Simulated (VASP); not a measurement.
# TiRh (Cm) in VASP: a series of runs, part 2 of 2

VASP 6.6.1.

**3. Electric field gradients, r2SCAN (shortest bond scaled by 0.76)**

POSCAR

```
TiRh
1.0
    2.9880000000      0.0000000000      0.0000000000
    0.0000000000      2.9880000000      0.0000000000
    0.0000000000      0.0000000000      3.3500000000
Ti Rh
1 1
Direct
    0.4400000000      0.4400000000      0.4400000000
    0.0600000000      0.0600000000      0.0600000000
```

INCAR.step1

```
SYSTEM = TiRh
ALGO     = Normal         ! electronic algorithm
EDIFF    = 1E-4           ! SCF threshold, eV
ENCUT    = 520            ! plane-wave cutoff, eV
GGA      = PE             ! functional
ISMEAR   = -1             ! smearing method
LASPH    = .TRUE.         ! aspherical terms in the spheres
LCHARG   = .FALSE.        ! write CHGCAR
LREAL    = .FALSE.        ! projectors in reciprocal space
LWAVE    = .TRUE.         ! write WAVECAR
NBANDS   = 20             ! bands
NELM     = 60             ! most SCF steps
PREC     = Accurate       ! precision mode
SIGMA    = 0.05           ! smearing width, eV
```

INCAR.step2

```
SYSTEM = TiRh
ALGO     = Normal         ! electronic algorithm
EDIFF    = 1E-8           ! SCF threshold, eV
ENCUT    = 520            ! plane-wave cutoff, eV
ISIF     = 2              ! what is computed and relaxed
ISMEAR   = -1             ! smearing method
ISTART   = 1            
LASPH    = .TRUE.         ! aspherical terms in the spheres
LCHARG   = .FALSE.        ! write CHGCAR
LEFG     = .TRUE.       
LMIXTAU  = .TRUE.       
LREAL    = .FALSE.        ! projectors in reciprocal space
LWAVE    = .FALSE.        ! write WAVECAR
METAGGA  = R2SCAN         ! meta-GGA
NBANDS   = 20             ! bands
NELM     = 60             ! most SCF steps
PREC     = Accurate       ! precision mode
SIGMA    = 0.05           ! smearing width, eV
```

KPOINTS

```
k-points
0
G
  10 10 9
  0 0 0
```

Potentials or basis: VASP PAW PBE potentials, release 64 (Ti_sv, Rh_pv).

Run with:

```bash
$ cat potpaw_PBE.64/Ti_sv/POTCAR potpaw_PBE.64/Rh_pv/POTCAR > POTCAR
$ cp INCAR.step1 INCAR
$ mpirun -np 1 vasp_std > vasp.out
$ cp INCAR.step2 INCAR
$ mpirun -np 1 vasp_std > vasp.out
```

OUTCAR:

```text
SYSTEM = TiRh
   EDIFF = 1E-8
   ENCUT = 520
   ISIF = 2
   ISMEAR = -1
   ISTART = 1
   LASPH = .TRUE.
   LREAL = .FALSE.
   METAGGA = R2SCAN
   NELM = 60
   PREC = Accurate

 ion  position               nearest neighbor table
   1  0.440  0.440  0.440-   2 2.05   2 2.52   2 2.52   2 2.63   2 2.91   2 3.01   2 3.01
   2  0.060  0.060  0.060-   1 2.05   1 2.52   1 2.52   1 2.63   1 2.91   1 3.01   1 3.01

  LATTYP: Found a simple tetragonal cell.
 ALAT       =     2.9880000000
 C/A-ratio  =     1.1211512718

  Lattice vectors:

[... 766 lines left out ...]
  ---------------------------------------------------
  free  energy   TOTEN  =       -37.4619769215 eV

  energy  without entropy=      -37.4434906499  energy(sigma->0) =      -37.45273379

 Electric field gradients (V/A^2)
---------------------------------------------------------------------
 ion       V_xx      V_yy      V_zz      V_xy      V_xz      V_yz
---------------------------------------------------------------------
   1       2.620     2.620    -5.240     3.071     9.451     9.451
   2      -9.613    -9.613    19.226    45.296    74.520    74.520
---------------------------------------------------------------------

 Electric field gradients after diagonalization (V/A^2)
 (convention: |V_zz| > |V_xx| > |V_yy|)
----------------------------------------------------------------------
 ion       V_xx      V_yy      V_zz     asymmetry (V_yy - V_xx)/ V_zz
----------------------------------------------------------------------
   1     -14.215    -0.451    14.666       0.939
   2     -78.253   -54.909   133.162       0.175
----------------------------------------------------------------------

           NMR quadrupolar parameters

 Cq : quadrupolar parameter    Cq=e*Q*V_zz/h
 eta: asymmetry parameters     (V_yy - V_xx)/ V_zz
 Q  : nuclear electric quadrupole moment in mb (millibarn)
----------------------------------------------------------------------
 ion       Cq(MHz)       eta       Q (mb)
----------------------------------------------------------------------
   1       0.035       0.939       1.000
   2       0.322       0.175       1.000
----------------------------------------------------------------------
```

Wall time 12 min (1 thread of Intel Xeon 8259CL, shared host); peak memory 0.28 GiB.

Results:

```yaml
Free_energy: -37.4620 eV
Pressure: 27.7 GPa
Largest_force: 5.605 eV/Å
Band_gap_on_the_k_mesh: zero (an odd number of electrons rules out a gap without spin polarisation)
Largest_electric_field_gradient_by_atom: Ti +14.7; Rh +133.2 V/Å²
```

Forces on the atoms (eV/Å):
```
Ti   2.944  2.944  3.752
Rh  -2.944 -2.944 -3.752
```

Stress tensor (GPa, compression positive):
```
27.40 10.21 14.32
10.21 27.40 14.32
14.32 14.32 28.30
```

Electric field gradients, principal values (V/Å²):
| atom | least | middle | greatest (by size) |
| --- | --- | --- | --- |
| 1 Ti | -0.451 | -14.215 | 14.666 |
| 2 Rh | -54.909 | -78.253 | 133.162 |

Caveat: the cell differs from its parent crystal (shortest bond scaled by 0.76); the cell stands under pressure; without QUAD_EFG the Cq values of the log hold for a quadrupole moment of 1 mb, not for the nuclei; the PAW data sets were made with another functional, which shifts forces and pressure a little.
